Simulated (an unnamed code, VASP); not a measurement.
**ZrO2 (Cubic zirconia): VASP beside the unnamed code**

One calculation is typed for both programs; each brings its own data sets and cutoff. How far apart do they land?

Main program and level: unnamed code; plane waves, with VASP 6.6.1 beside it; single point at PBE.

The database entry behind the starting cell differs from later determinations by our own check (about 0.5 % short), so it need not match the best structure at ambient conditions.

### Step 1. The starting structure

It takes space group Fm-3m (No. 225, cubic). Conventional cell: a = 5.070 Å, b = 5.070 Å, c = 5.070 Å, α = 90.00°, β = 90.00°, γ = 90.00°. Zr has 8 O at 2.20 Å nearest. Nearest to O lie 4 Zr at 2.20 Å. Farther neighbours and most contacts between anions are not listed.

Coordinates:

```cif
data_structure
_symmetry_space_group_name_H-M 'P 1'
_symmetry_Int_Tables_number 1
_cell_length_a 3.5850
_cell_length_b 3.5850
_cell_length_c 3.5850
_cell_angle_alpha 60.000
_cell_angle_beta 60.000
_cell_angle_gamma 60.000
_cell_volume 32.58
loop_
_atom_site_label
_atom_site_type_symbol
_atom_site_fract_x
_atom_site_fract_y
_atom_site_fract_z
_atom_site_occupancy
Zr1 Zr 0.00000 0.00000 0.00000 1
O2 O 0.75000 0.75000 0.75000 1
O3 O 0.25000 0.25000 0.25000 1
```

### Step 2. VASP: single point, PBE

A single point gives forces, pressure and levels at one fixed geometry, so differences don't come from the geometry; what else differs is listed under the comparison.

Lines of VASP's logs that name or quote its potential files are left out.

Contents of INCAR:

```
SYSTEM = ZrO2
PREC = Accurate
ENCUT = 520
EDIFF = 1E-07
NELM = 100
ISMEAR = 0
SIGMA = 0.01
LREAL = .FALSE.
ALGO = Normal
GGA = PE
NBANDS = 18
LASPH = .TRUE.
LORBIT = 11
LWAVE = .FALSE.
LCHARG = .FALSE.
KPAR = 2
```

Contents of POSCAR:

```
ZrO2
1.0
    0.0000000000      2.5350000000      2.5350000000
    2.5350000000      0.0000000000      2.5350000000
    2.5350000000      2.5350000000      0.0000000000
Zr O
1 2
Direct
    0.0000000000      0.0000000000      0.0000000000
    0.7500000000      0.7500000000      0.7500000000
    0.2500000000      0.2500000000      0.2500000000
```

Contents of KPOINTS:

```
Automatic mesh
0
Gamma
6 6 6
0 0 0
```

The projector-augmented-wave data sets are Zr_sv and O (PBE family, release 64).

Started as:

```bash
$ mpirun -np 2 vasp_std
```

Numbers of over 12 decimals in the logs are rounded to 6 here.

The program printed:

```text
[banner, memory and clock lines left out]
running    2 mpi-ranks, on    1 nodes
 distrk:  each k-point on    1 cores,    2 groups
 distr:  one band on    1 cores,    1 groups

 POSCAR found type information on POSCAR ZrO
 POSCAR found :  2 types and       3 ions
 LDA part: xc-table for (Slater+PW92), standard interpolation
 POSCAR, INCAR and KPOINTS ok, starting setup
 FFT: planning ... GRIDC
 FFT: planning ... GRID_SOFT
 FFT: planning ... GRID
 WAVECAR not read
 entering main loop
       N       E                     dE             d eps       ncg     rms          rms(c)
DAV:   1     0.181313588083E+03    0.18131E+03   -0.14774E+04   576   0.137E+03
DAV:   2    -0.261395405830E+02   -0.20745E+03   -0.20261E+03   724   0.353E+02
DAV:   3    -0.345922293286E+02   -0.84527E+01   -0.84242E+01   774   0.694E+01
DAV:   4    -0.348572383655E+02   -0.26501E+00   -0.26488E+00   794   0.951E+00
DAV:   5    -0.348604091528E+02   -0.31708E-02   -0.31706E-02   722   0.111E+00    0.248E+01
DAV:   6    -0.285955875338E+02    0.62648E+01   -0.25497E+01   590   0.418E+01    0.877E+00
DAV:   7    -0.285730870438E+02    0.22500E-01   -0.13444E+00   816   0.818E+00    0.680E+00
DAV:   8    -0.285475097056E+02    0.25577E-01   -0.19378E-01   602   0.433E+00    0.598E-01
DAV:   9    -0.285451080584E+02    0.24016E-02   -0.22491E-02   700   0.104E+00    0.389E-01
DAV:  10    -0.285464208547E+02   -0.13128E-02   -0.50323E-03   600   0.720E-01    0.211E-01
DAV:  11    -0.285464297638E+02   -0.89091E-05   -0.16333E-03   584   0.375E-01    0.179E-01
DAV:  12    -0.285463459206E+02    0.83843E-04   -0.25791E-04   614   0.147E-01    0.178E-02
DAV:  13    -0.285463465426E+02   -0.62195E-06   -0.21106E-05   724   0.382E-02    0.149E-02
DAV:  14    -0.285463461811E+02    0.36149E-06   -0.37548E-06   606   0.164E-02    0.306E-03
DAV:  15    -0.285463462125E+02   -0.31437E-07   -0.12895E-07   544   0.322E-03
   1 F= -.28546346E+02 E0= -.28546346E+02  d E =-.752582E-32
```

Hardware: 2 MPI ranks of Intel Xeon Platinum 8259CL at 2.50GHz (Skylake/Cascade Lake), shared host.

Parts of OUTCAR (step 2):

```text
ion  position               nearest neighbor table
   1  0.000  0.000  0.000-   2 2.20   2 2.20   2 2.20   2 2.20   3 2.20   3 2.20   3 2.20   3 2.20

  LATTYP: Found a face centered cubic cell.
 ALAT       =     5.0700000000

 Subroutine GETGRP returns: Found 48 space group operations
 (whereof 48 operations were pure point group operations)

The static configuration has the point symmetry O_h .

 Found     16 irreducible k-points:

   k-points           NKPTS =     16   k-points in BZ     NKDIM =     16   number of bands    NBANDS=     18

   dimension x,y,z NGX =    28 NGY =   28 NGZ =   28
   dimension x,y,z NGXF=    56 NGYF=   56 NGZF=   56

   ENCUT  =  520.0 eV  38.22 Ry    6.18 a.u.   6.67  6.67  6.67*2*pi/ulx,y,z

   NELECT =      24.0000    total number of electrons

 k-points in reciprocal lattice and weights: Automatic mesh
   0.00000000  0.00000000  0.00000000       0.005
   0.16666667  0.00000000  0.00000000       0.037
   0.33333333  0.00000000  0.00000000       0.037
   0.50000000  0.00000000  0.00000000       0.019
   0.16666667  0.16666667  0.00000000       0.028
   0.33333333  0.16666667  0.00000000       0.111
   0.50000000  0.16666667  0.00000000       0.111
  -0.33333333  0.16666667  0.00000000       0.111
  -0.16666667  0.16666667  0.00000000       0.056
[...]
-0.33333333  0.33333333  0.16666667       0.111
  -0.33333333  0.50000000  0.16666667       0.056

 average (electrostatic) potential at core
       1 -75.6433       2 -66.3961       3 -66.3961

 E-fermi :   7.4383

 k-point     1 :       0.0000    0.0000    0.0000
  band No.  band energies     occupation
    ...
      8       2.0579      2.00000
      9       2.0579      2.00000
     10       6.8226      2.00000
     11       6.8226      2.00000
     12       6.8226      2.00000
     13      10.7431      0.00000
     14      10.7431      0.00000
     15      14.0256      0.00000
     16      16.8686      0.00000
     17      16.8686      0.00000
    ...

 k-point     2 :       0.1667    0.0000    0.0000
  band No.  band energies     occupation
    ...
      8       2.3195      2.00000
      9       2.7844      2.00000
     10       6.2204      2.00000
     11       6.3706      2.00000
     12       6.3706      2.00000
     13      11.1984      0.00000
     14      11.1984      0.00000
     15      14.6257      0.00000
     16      16.1952      0.00000
     17      16.4890      0.00000
    ...

 k-point     3 :       0.3333    0.0000    0.0000
  band No.  band energies     occupation
    ...
      8       2.8446      2.00000
      9       4.1728      2.00000
     10       5.2782      2.00000
     11       5.8208      2.00000
     12       5.8208      2.00000
     13      11.5262      0.00000
     14      11.5262      0.00000
     15      13.7536      0.00000
     16      16.0148      0.00000
     17      16.0148      0.00000
    ...

  Total        1.4446247      1.4446247      1.4446247      0.0000000      0.0000000      0.0000000
  in kB       71.0398026     71.0398026     71.0398026      0.0000000      0.0000000      0.0000000
  external PRESSURE =      71.0398026 kB  Pullay stress =       0.0000000 kB

  energy-cutoff  :      520.00
  volume of cell :       32.58
      direct lattice vectors                 reciprocal lattice vectors
     0.000000000  2.535000000  2.535000000    -0.197238659  0.197238659  0.197238659
     2.535000000  0.000000000  2.535000000     0.197238659 -0.197238659  0.197238659
     2.535000000  2.535000000  0.000000000     0.197238659  0.197238659 -0.197238659

 POSITION                                       TOTAL-FORCE (eV/Angst)
 -----------------------------------------------------------------------------------
      0.00000      0.00000      0.00000        -0.000000      0.000000     -0.000000
      3.80250      3.80250      3.80250         0.000000     -0.000000      0.000000
      1.26750      1.26750      1.26750        -0.000000      0.000000     -0.000000
 -----------------------------------------------------------------------------------
    total drift:                                0.000000      0.000000      0.000000

  FREE ENERGIE OF THE ION-ELECTRON SYSTEM (eV)
  ---------------------------------------------------
  free  energy   TOTEN  =       -28.5463462125 eV

  energy  without entropy=      -28.5463462125  energy(sigma->0) =      -28.54634621

 total charge
# of ion       s       p       d       tot
------------------------------------------
    1        2.171   6.055   1.321   9.547
    2        1.565   3.546   0.000   5.111
    3        1.565   3.546   0.000   5.111
--------------------------------------------------
tot          5.300  13.147   1.321  19.769

[... 3 further parts left out ...]
```

The run ends at a pressure of 7.10 GPa.

### Step 3. The unnamed code: single point, PBE

The unnamed code runs on its default PAW (the set named soft_2) files.

The same cell, functional, mesh and smearing now go to the unnamed code, which takes its cutoff from its data sets.

Contents of input.yaml:

```yaml
crystal:
  lattice:
    - [0.0, 2.535, 2.535]
    - [2.535, 0.0, 2.535]
    - [2.535, 2.535, 0.0]
  atoms:
    - { symbol: Zr, position: [0.0, 0.0, 0.0] }
    - { symbol: O, position: [0.75, 0.75, 0.75] }
    - { symbol: O, position: [0.25, 0.25, 0.25] }
hamiltonian:
  xc: pbe
  pseudopotentials: { kind: paw }
kpoints:
  mp_grid: { grid: [6, 6, 6] }
scf:
  occupations: { method: gaussian, width: 0.01 }
  n_extra_bands: 4
output:
  forces: true
  stress: true
  eigenvalues: true
  write_density: true
  write_potential: true
  elf: true
  volumetric_format: npy
```

Started as:

```bash
$ dft run input.yaml --threads 2 --pin off --max-ram 4608MiB --backend cpu --events-out ev --progress --plain --runs-dir out
```

The program printed:

```text
scf.n_extra_bands = 4 over 12 filled bands (N_el = 24.0): the run solves 16 bands
Engine: dft, aarch64-unknown-linux-gnu
Pseudopotentials: kind: paw
Pseudopotential: Zr, paw, valence charge 12, recommended cutoff 420 eV (normal), Zr.paw
Pseudopotential: O, paw, valence charge 6, recommended cutoff 420 eV (normal), O.paw
Functional definition: PBE
  parameter kappa = 0.804
  parameter beta = 0.066725
  exchange = pbe_x(kappa = kappa, mu = beta*pi^2/3)
  correlation = pbe_c(beta = beta)
Crystal: 3 atoms, lattice volume = 32.581 Å³
Basis set: ecut = 420 eV, 609 PW (Γ), exchange–correlation on 48×48×48 points (8 copies of the dense FFT grid, shifted against one another)
Bands: 16, of which v1, the nominal top of the filled ones, is band 12 counted from 1 (11 counted from 0)
Symmetry: 48 space group operations
Space group: Fm-3m (ITA 225), of the structure as read, at distance tolerance 3.2e-5 Å
k-points: 16 of 216
Non-local potential: Zr, projectors of the file, l = 0: 3, l = 1: 2, l = 2: 2, l = 3: 2
Non-local potential: O, projectors of the file, l = 0: 2, l = 1: 2, l = 2: 1
PAW form: soft (Blöchl's): semilocal exchange-correlation on the pseudo side does not see the compensation charge
PAW one-centre angular grid: Zr, 590 points (default); XC on 64 Gauss nodes
PAW one-centre angular grid: O, 110 points (default); XC on 64 Gauss nodes
Initial density: superposition of atomic densities (neutral atoms: chi_scale 0, normalization atom), corrected by the library's trained network
Initial wavefunctions: pseudopotential atomic-orbital guess
Functional: x = pbe(κ = 0.804, μ = 0.219515), c = pbe(β = 0.066725)
SCF iter   1: F=—  HF=-5323.802028 eV  |F-HF|=—  |Δ(HF+E_count)|=         —  Δρ=2.24e-3  dr2=1.08e-3  ethr=1.77e-3  ⟨swp⟩=6.1  Hψ=1227  notcnv=0
preconditioner: auto → none  [insulator: Δε(μ)=3.425 eV  Ē_g=17.353 eV  σ=0.010 eV  W_gap=1.00  n_scr=14 (ndim 8)  ℏωp=30.5 eV  f_vac=0.023  D(μ)=0.00/eV (n_scr^D=0)  ε∞_Penn≈4.1]
SCF iter   2: F=—  HF=-5323.801983 eV  |F-HF|=—  |Δ(HF+E_count)|=   4.42e-5  Δρ=1.54e-3  dr2=5.87e-4  ethr=4.48e-6  ⟨swp⟩=2.2  Hψ=644  notcnv=0
SCF iter   3: F=—  HF=-5323.801874 eV  |F-HF|=—  |Δ(HF+E_count)|=   1.10e-4  Δρ=5.99e-4  dr2=1.77e-5  ethr=2.45e-6  ⟨swp⟩=2.0  Hψ=419  notcnv=0
SCF iter   4: F=—  HF=-5323.801823 eV  |F-HF|=—  |Δ(HF+E_count)|=   5.10e-5  Δρ=1.61e-4  dr2=1.49e-6  ethr=7.39e-8  ⟨swp⟩=2.0  Hψ=470  notcnv=0
iter 5 did not close the SCF: its close was put off for the readings that it lacked (scf_convergence_deferred on its scf_iter line)
SCF iter   5: F=-5323.801830 eV  HF=-5323.801830 eV  |F-HF|=2.84e-8  |Δ(HF+E_count)|=   6.86e-6  Δρ=1.36e-5  dr2=1.75e-8  ethr=6.20e-9  ⟨swp⟩=2.0  Hψ=456  notcnv=0
SCF iter   6: F=-5323.801830 eV  HF=-5323.801830 eV  |F-HF|=1.66e-10  |Δ(HF+E_count)|=   3.35e-8  Δρ=1.79e-6  dr2=6.39e-10  ethr=7.30e-11  ⟨swp⟩=5.3  Hψ=1491  notcnv=0
SCF 1 converged in 6 iterations: F = -5323.801830 eV  dr2 = 6.39e-10
  greatest PAW one-centre occupation: 0.995 electrons in one spin orbital (limit 2), on the Zr atom at site 0 (counted from 0), in its partial waves of l = 0
SCF converged after 6 iterations
Free energy (F): -5323.801830 eV
Harris-Foulkes:  -5323.801830 eV  (|F-HF|=1.66e-10)
Internal energy: -5323.801830 eV  (E = F + TS)
E sigma→0 (E₀):  -5323.801830 eV
Fermi energy:    14.041952 eV
--- Per-component energies (eV) ---
  E_band       = -56.251823
  E_kinetic    = 689.107612
  E_local      = -1130.942234  (includes V_loc(G=0)·N_el)
  E_nonlocal   = 171.190305
  E_hartree    = 373.963944
  E_xc         = -312.417170
  E_vxc        = -383.462840  (∫ρ·V_xc dr)
  E_paw        = -3268.958049  (= ΣΔE_a)
  E_vpaw       = -150.077093  (= ΣTr[D̂ρ^β])
  E_aug_tail   = 0.005057  (compensation charges beyond the density's cutoff)
  E_ewald      = -1845.751294
  E_smearing   = -0.000000  (= −TS)
  E_closure    = 0.000000  (closes the sum)
  Σ components = -5323.801830   (vs F -5323.801830, Δ=0.00e0)
--- Forces (eV/Å), atoms counted from 1 ---
  atom   1  Zr    -0.00000000     0.00000000     0.00000000
  atom   2  O     -0.00000000     0.00000000     0.00000000
  atom   3  O     -0.00000000    -0.00000000    -0.00000000
  max |Σ_I F_I| component: 5.78e-18 eV/Å
--- Stress (GPa, compression-positive) ---
        6.763350      -0.000000       0.000000
       -0.000000       6.763350      -0.000000
        0.000000      -0.000000       6.763350
  P = ⅓ Tr σ = 6.7634 GPa (67.634 kbar)
--- Band table (eV; the first three rows and the last of 16) ---
  k-point 0: bands = [... 8 lower, 7.0461, 11.8102, 11.8102, 11.8102, 15.7383, 15.7383, 19.0149, 21.8531]
  k-point 1: bands = [... 8 lower, 7.7722, 11.2074, 11.3587, 11.3587, 16.1912, 16.1912, 19.6158, 21.1805]
  k-point 2: bands = [... 8 lower, 9.1615, 10.2665, 10.8101, 10.8101, 16.5165, 16.5165, 18.7429, 21.0020]
  k-point 15: bands = [... 8 lower, 9.5537, 10.3704, 10.9162, 12.1958, 16.6172, 17.0958, 18.4694, 19.1262]
```

The job ended after 3.3 s (2 threads of Arm Neoverse V2, shared host; peak memory 0.33 GiB).

In the SCF lines HF is the Harris–Foulkes energy and dr2 the Hartree energy of the density residual, in eV; the loop may stop once dr2 is under the threshold and the program's other checks hold. Hψ counts applications of the Hamiltonian.

The run ends at a pressure of 6.76 GPa.

### Step 4. Comparison

Known differences besides the PAW data sets themselves: the cutoff is 420 eV in the unnamed code and 520 eV in VASP. Total energies have different zeros and are not compared.

Compared:

```
              quantity  unnamed  VASP  difference
        pressure (GPa)    6.76   7.10       -0.34
gap on the k mesh (eV)   3.393  3.385      +0.008
```

The unnamed code's pressure holds a Pulay correction of 0.71 GPa; VASP's holds none.

### Step 5. Results

```
difference in gap on the k mesh (single point, PBE) : 0.0076 eV
```

In words: The difference in gap on the k mesh is 0.0076 eV (single point, PBE), within the 0.08 eV picked in this series as the mark of a large difference. Differences of this kind measure data sets and numerical settings, not the functional's error against experiment.

[Lines on the potential files, build, host, timing and source positions are cut from VASP's logs without a mark.]

[Logs are printed without paths, hosts, clocks, repeated set-up lines and the standing remarks that a program may print on its own settings, such as how far it seeks lower states.]

[Hosts, paths, dates, database ids (printed as entryN), source tags and the programs' standing remarks are cut or masked in the printed files.]
